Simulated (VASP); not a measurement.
# TaBe2 (Fd-3m) in VASP: a series of runs

Runs on TaBe2. Level: r2SCAN. Tasks: single point.

All numbers are computed with VASP 6.6.1; they aren't measurements. Logs are shortened: lines on timing, memory, paths and dates and some standing lists are left out, and cuts for length are marked.

## (1) The crystal as given

The structure is cubic, space group Fd-3m (No. 227). Conventional cell: a = 6.512 Å, b = 6.512 Å, c = 6.512 Å, α = 90.00°, β = 90.00°, γ = 90.00°. Around Ta (site symmetry -43m) lie 12 Be at 2.70 Å and 4 Ta at 2.82 Å. Around Be (site symmetry -3m) lie 6 Be at 2.30 Å.

The cell comes from a database or a generator and needn't be the stable form of this composition.

## (2) Single point, r2SCAN

File POSCAR:

```
TaBe2
1.0
    0.0000000000      3.2558700000      3.2558700000
    3.2558700000      0.0000000000      3.2558700000
    3.2558700000      3.2558700000      0.0000000000
Ta Be
2 4
Direct
    0.7500000000      0.7500000000      0.7500000000
    0.5000000000      0.5000000000      0.5000000000
    0.1250000000      0.6250000000      0.1250000000
    0.1250000000      0.1250000000      0.6250000000
    0.6250000000      0.1250000000      0.1250000000
    0.1250000000      0.1250000000      0.1250000000
```

File INCAR.step1:

```
SYSTEM = TaBe2
ALGO = Normal
EDIFF = 1E-4
ENCUT = 520
GGA = PE
ISMEAR = 1
LASPH = .TRUE.
LCHARG = .FALSE.
LREAL = .FALSE.
LWAVE = .TRUE.
NBANDS = 24
NELM = 60
PREC = Accurate
SIGMA = 0.1
```

File INCAR.step2:

```
SYSTEM = TaBe2
ALGO = Normal
EDIFF = 1E-7
ENCUT = 520
ISIF = 2
ISMEAR = 1
ISTART = 1
LASPH = .TRUE.
LCHARG = .TRUE.
LELF = .TRUE.
LMIXTAU = .TRUE.
LREAL = .FALSE.
LVHAR = .TRUE.
LWAVE = .FALSE.
METAGGA = R2SCAN
NBANDS = 24
NELM = 60
PREC = Accurate
SIGMA = 0.1
```

File KPOINTS:

```
k-points
0
G
  2 2 2
  0 0 0
```

Potentials or basis: VASP PAW PBE potentials, release 64 (Ta_pv, Be).

Launch:

```sh
cat potpaw_PBE.64/Ta_pv/POTCAR potpaw_PBE.64/Be/POTCAR > POTCAR
cp INCAR.step1 INCAR
mpirun -np 1 vasp_std > vasp.out
cp INCAR.step2 INCAR
mpirun -np 1 vasp_std > vasp.out
```

OUTCAR:

```text
SYSTEM = TaBe2
   EDIFF = 1E-7
   ENCUT = 520
   ISIF = 2
   ISMEAR = 1
   ISTART = 1
   LASPH = .TRUE.
   LREAL = .FALSE.
   METAGGA = R2SCAN
   NELM = 60
   PREC = Accurate

 ion  position               nearest neighbor table
   1  0.750  0.750  0.750-   3 2.70   4 2.70   5 2.70   6 2.70   6 2.70   6 2.70   4 2.70   5 2.70
                             5 2.70   3 2.70   4 2.70   3 2.70   2 2.82   2 2.82   2 2.82   2 2.82
   2  0.500  0.500  0.500-   6 2.70   6 2.70   6 2.70   3 2.70   4 2.70   5 2.70   3 2.70   5 2.70
                             3 2.70   4 2.70   5 2.70   4 2.70   1 2.82   1 2.82   1 2.82   1 2.82
   3  0.125  0.625  0.125-   6 2.30   4 2.30   4 2.30   5 2.30   6 2.30   5 2.30   1 2.70   2 2.70
                             2 2.70   1 2.70   2 2.70   1 2.70
   4  0.125  0.125  0.625-   6 2.30   3 2.30   5 2.30   6 2.30   3 2.30   5 2.30   1 2.70   2 2.70
                             2 2.70   1 2.70   2 2.70   1 2.70
   5  0.625  0.125  0.125-   6 2.30   4 2.30   3 2.30   3 2.30   4 2.30   6 2.30   1 2.70   2 2.70
                             1 2.70   2 2.70   1 2.70   2 2.70
   6  0.125  0.125  0.125-   3 2.30   4 2.30   5 2.30   4 2.30   3 2.30   5 2.30   2 2.70   1 2.70
                             2 2.70   1 2.70   2 2.70   1 2.70

  LATTYP: Found a face centered cubic cell.
 ALAT       =     6.5117400000

  Lattice vectors:

 A1 = (   0.0000000000,   3.2558700000,   3.2558700000)
 A2 = (   3.2558700000,   0.0000000000,   3.2558700000)
 A3 = (   3.2558700000,   3.2558700000,   0.0000000000)

Analysis of symmetry for initial positions (statically):
=====================================================================
 Subroutine PRICEL returns:
 Original cell was already a primitive cell.

 Routine SETGRP: Setting up the symmetry group for a
 face centered cubic supercell.

 Subroutine GETGRP returns: Found 48 space group operations
 (whereof 24 operations were pure point group operations)
 out of a pool of 48 trial point group operations.

The static configuration has the point symmetry T_d .
 The point group associated with its full space group is O_h .

Analysis of symmetry for dynamics (positions and initial velocities):
=====================================================================
 Subroutine PRICEL returns:
 Original cell was already a primitive cell.

 Routine SETGRP: Setting up the symmetry group for a
 face centered cubic supercell.

 Subroutine GETGRP returns: Found 48 space group operations
 (whereof 24 operations were pure point group operations)
 out of a pool of 48 trial point group operations.

The dynamic configuration has the point symmetry T_d .
 The point group associated with its full space group is O_h .

 Subroutine INISYM returns: Found 48 space group operations
 (whereof 24 operations are pure point group operations),
 and found     1 'primitive' translations

----------------------------------------------------------------------------------------

                                     Primitive cell

  volume of cell :      69.0289

  direct lattice vectors                    reciprocal lattice vectors
     0.000000000  3.255870000  3.255870000    -0.153568785  0.153568785  0.153568785
     3.255870000  0.000000000  3.255870000     0.153568785 -0.153568785  0.153568785
     3.255870000  3.255870000  0.000000000     0.153568785  0.153568785 -0.153568785

  length of vectors
     4.604495511  4.604495511  4.604495511     0.265988938  0.265988938  0.265988938

  position of ions in fractional coordinates (direct lattice)
     0.750000000  0.750000000  0.750000000
     0.500000000  0.500000000  0.500000000
     0.125000000  0.625000000  0.125000000
     0.125000000  0.125000000  0.625000000
     0.625000000  0.125000000  0.125000000
     0.125000000  0.125000000  0.125000000

  ion indices of the primitive-cell ions
   primitive index   ion index
                 1           1
                 2           2
                 3           3
                 4           4
                 5           5
                 6           6

----------------------------------------------------------------------------------------

 KPOINTS: k-points

Automatic generation of k-mesh.
 Grid dimensions read from file:
 generate k-points for:    2    2    2

 Generating k-lattice:

  Cartesian coordinates                     Fractional coordinates (reciprocal lattice)
    -0.076784392  0.076784392  0.076784392     0.500000000  0.000000000  0.000000000
     0.076784392 -0.076784392  0.076784392     0.000000000  0.500000000  0.000000000
     0.076784392  0.076784392 -0.076784392     0.000000000  0.000000000  0.500000000

  Length of vectors
     0.132994469  0.132994469  0.132994469

  Shift w.r.t. Gamma in fractional coordinates (k-lattice)
     0.000000000  0.000000000  0.000000000

 Subroutine IBZKPT returns following result:
 ===========================================

 Found      3 irreducible k-points:

 Following reciprocal coordinates:
            Coordinates               Weight
  0.000000  0.000000  0.000000      1.000000
  0.500000  0.000000  0.000000      4.000000
  0.500000  0.500000  0.000000      3.000000
   k-points           NKPTS =      3   k-points in BZ     NKDIM =      3   number of bands    NBANDS=     24
   number of dos      NEDOS =    301   number of ions     NIONS =      6
   total plane-waves  NPLWV =  46656
   dimension x,y,z NGX =    36 NGY =   36 NGZ =   36
   dimension x,y,z NGXF=    72 NGYF=   72 NGZF=   72
   ions per type =               2   4
   NGX,Y,Z   is equivalent  to a cutoff of  13.00, 13.00, 13.00 a.u.
   NGXF,Y,Z  is equivalent  to a cutoff of  26.00, 26.00, 26.00 a.u.
 SYSTEM =  TaBe2
   PREC   = accura    normal or accurate (medium, high low for compatibility)
   ISTART =      1    job   : 0-new  1-cont  2-samecut
   ICHARG =      0    charge: 1-file 2-atom 10-const
   ISPIN  =      1    spin polarized calculation?
   LNONCOLLINEAR =      F non collinear calculations
   LSORBIT =      F    spin-orbit coupling
   LASPH  =      T    aspherical Exc in radial PAW
   ENCUT  =  520.0 eV  38.22 Ry    6.18 a.u.   8.56  8.56  8.56*2*pi/ulx,y,z
   NELM   =     60;   NELMIN=  2; NELMDL=  0     # of ELM steps
   EDIFF  = 0.1E-06   stopping-criterion for ELM
   LREAL  =      F    real-space projection
   EDIFFG = 0.1E-05   stopping-criterion for IOM
   NSW    =      0    number of steps for IOM
   IBRION =     -1    ionic relax: 0-MD 1-quasi-New 2-CG
   NFREE  =      0    steps in history (QN), initial steepest desc. (CG)
   ISIF   =      2    stress and relaxation
   ISYM   =      2    0-nonsym 1-usesym 2-fastsym
   POTIM  = 0.5000    time-step for ionic-motion
   TEBEG  =    0.0;   TEEND  =   0.0 temperature during run
   PSTRESS=    0.0 pullay stress
   NELECT =      30.0000    total number of electrons
   NUPDOWN=      -1.0000    fix difference up-down
   EMIN   =  10.00;   EMAX   =-10.00  energy-range for DOS
   EFERMI =   0.00;   METHOD = LEGACY
   ISMEAR =     1;   SIGMA  =   0.10  broadening in eV -4-tet -1-fermi 0-gaus
   EFERMI_NEDOS =   21; number of points for ismear=-14 and -15
   IALGO  =     38    algorithm
   IMIX   =      4    mixing-type and parameters
     AMIX     =   0.40;   BMIX     =  1.00
     AMIX_MAG =   1.60;   BMIX_MAG =  1.00
  volume/ion in A,a.u.               =      11.50        77.64
  Fermi-wavevector in a.u.,A,eV,Ry     =   1.240047  2.343349 20.921909  1.537717
  Thomas-Fermi vector in A             =   2.374504
   LORBIT       =      0    0 simple, 1 ext, 2 COOP (PROOUT), +10 PAW based schemes
   METAGGA = R2SCAN    functional components
   LHFCALC =     F    Hartree Fock is set to
   AEXX    =    0.0000 exact exchange contribution
   IVDW    =     0    specifies the selected vdW correction
   LEPSILON=     F    determine dielectric tensor
   LRPA    =     F    only Hartree local field effects (RPA)
 non-spin polarized calculation
 Methfessel and Paxton  Order N= 1 SIGMA  =   0.10
  energy-cutoff  :      520.00
  volume of cell :       69.03
 maximum number of plane-waves:      1868
 NGX is ok and might be reduce to    36
   NGX = 17   NGY = 17   NGZ = 17

 number of electron      30.0000000 magnetization

 Free energy of the ion-electron system (eV)
  ---------------------------------------------------
  ext. energy  EPLUGINS =         0.00000000
  ---------------------------------------------------
  free energy    TOTEN  =      -115.96534164 eV

  energy without entropy =     -115.94715123  energy(sigma->0) =     -115.95927817

 E-fermi :   5.3206     XC(G=0): -12.4911

 val. band max:        5.3004351117   @ k =   0.5000   0.5000   0.0000
 cond. band min:       5.5811650154   @ k =   0.5000   0.5000   0.0000
 fundamental gap:      0.2807299037
 Fermi energy:         5.3206179084

 k-point     1 :       0.0000    0.0000    0.0000
  band No.  band energies     occupation
      1     -29.5193      2.00000
      2     -29.5193      2.00000
      3     -29.5193      2.00000
      4     -29.0306      2.00000
      5     -29.0305      2.00000
      6     -29.0305      2.00000
[... 16 lines left out ...]
     23      13.9610      0.00000
     24      13.9610      0.00000

 k-point     2 :       0.5000    0.0000    0.0000
  band No.  band energies     occupation
      1     -29.5772      2.00000
      2     -29.5772      2.00000
      3     -29.5202      2.00000
      4     -29.0441      2.00000
      5     -28.9718      2.00000
      6     -28.9718      2.00000
[... 16 lines left out ...]
     23      13.8759      0.00000
     24      13.8759      0.00000

 k-point     3 :       0.5000    0.5000    0.0000
  band No.  band energies     occupation
      1     -29.6347      2.00000
      2     -29.6347      2.00000
      3     -29.2853      2.00000
      4     -29.2853      2.00000
      5     -28.9133      2.00000
      6     -28.9133      2.00000
[... 16 lines left out ...]
     23      13.6669      0.00000
     24      13.6669      0.00000

------------------------ aborting loop because EDIFF is reached ----------------------------------------

  FORCE on cell =-STRESS in cart. coord.  units (eV):
  Direction    XX          YY          ZZ          XY          YZ          ZX
  --------------------------------------------------------------------------------------
  -------------------------------------------------------------------------------------
  Total        1.7439425      1.7439425      1.7439425     -0.0000000      0.0000000     -0.0000000
  in kB       40.4773047     40.4773047     40.4773047     -0.0000000      0.0000000     -0.0000000
  external PRESSURE =      40.4773047 kB  Pullay stress =       0.0000000 kB

 VOLUME and BASIS-vectors are now :
 -----------------------------------------------------------------------------
  energy-cutoff  :      520.00
  volume of cell :       69.03
      direct lattice vectors                 reciprocal lattice vectors
     0.000000000  3.255870000  3.255870000    -0.153568785  0.153568785  0.153568785
     3.255870000  0.000000000  3.255870000     0.153568785 -0.153568785  0.153568785
     3.255870000  3.255870000  0.000000000     0.153568785  0.153568785 -0.153568785

 POSITION                                       TOTAL-FORCE (eV/Angst)
 -----------------------------------------------------------------------------------
      4.88380      4.88380      4.88380         0.000000      0.000000      0.000000
      3.25587      3.25587      3.25587         0.000000     -0.000000     -0.000000
      2.44190      0.81397      2.44190        -0.000000      0.000000      0.000000
      2.44190      2.44190      0.81397        -0.000000      0.000000      0.000000
      0.81397      2.44190      2.44190        -0.000000      0.000000      0.000000
      0.81397      0.81397      0.81397        -0.000000      0.000000      0.000000
 -----------------------------------------------------------------------------------
    total drift:                                0.000000      0.000000      0.000000

  FREE ENERGIE OF THE ION-ELECTRON SYSTEM (eV)
  ---------------------------------------------------
  free  energy   TOTEN  =      -115.9653416351 eV

  energy  without entropy=     -115.9471512273  energy(sigma->0) =     -115.95927817
```

It took 52 s on 1 thread of Intel Xeon Platinum 8259CL at 2.50GHz (Skylake/Cascade Lake), shared host; peak memory 0.21 GiB.

Results:

- Free energy: -115.9653 eV
- Pressure: 4.0 GPa
- Band gap on the k mesh: none (metal or under the smearing width)

Levels at points of the mesh, in eV from the Fermi level:
```csv
k point,band 12,band 13,band 14,band 15,band 16,band 17,band 18,band 19,band 20,band 21
"(0.00, 0.00, 0.00)",-2.27,-2.27,-1.39,-1.39,-1.39,4.31,5.12,5.12,6.61,6.61
"(0.50, 0.00, 0.00)",-1.52,-1.52,-0.91,-0.28,-0.28,3.20,3.20,4.62,5.65,5.65
"(0.50, 0.50, 0.00)",-2.20,-0.02,-0.02,0.26,0.26,2.40,2.40,2.65,2.65,5.34
```

Caveat: the k mesh is coarse (spacing up to 0.84 Å⁻¹), so the values aren't converged; the PAW data sets were made with another functional, which shifts forces and pressure a little. The run has no spin-orbit coupling, so splittings on Ta are missing.

[end of part 1 of 2]
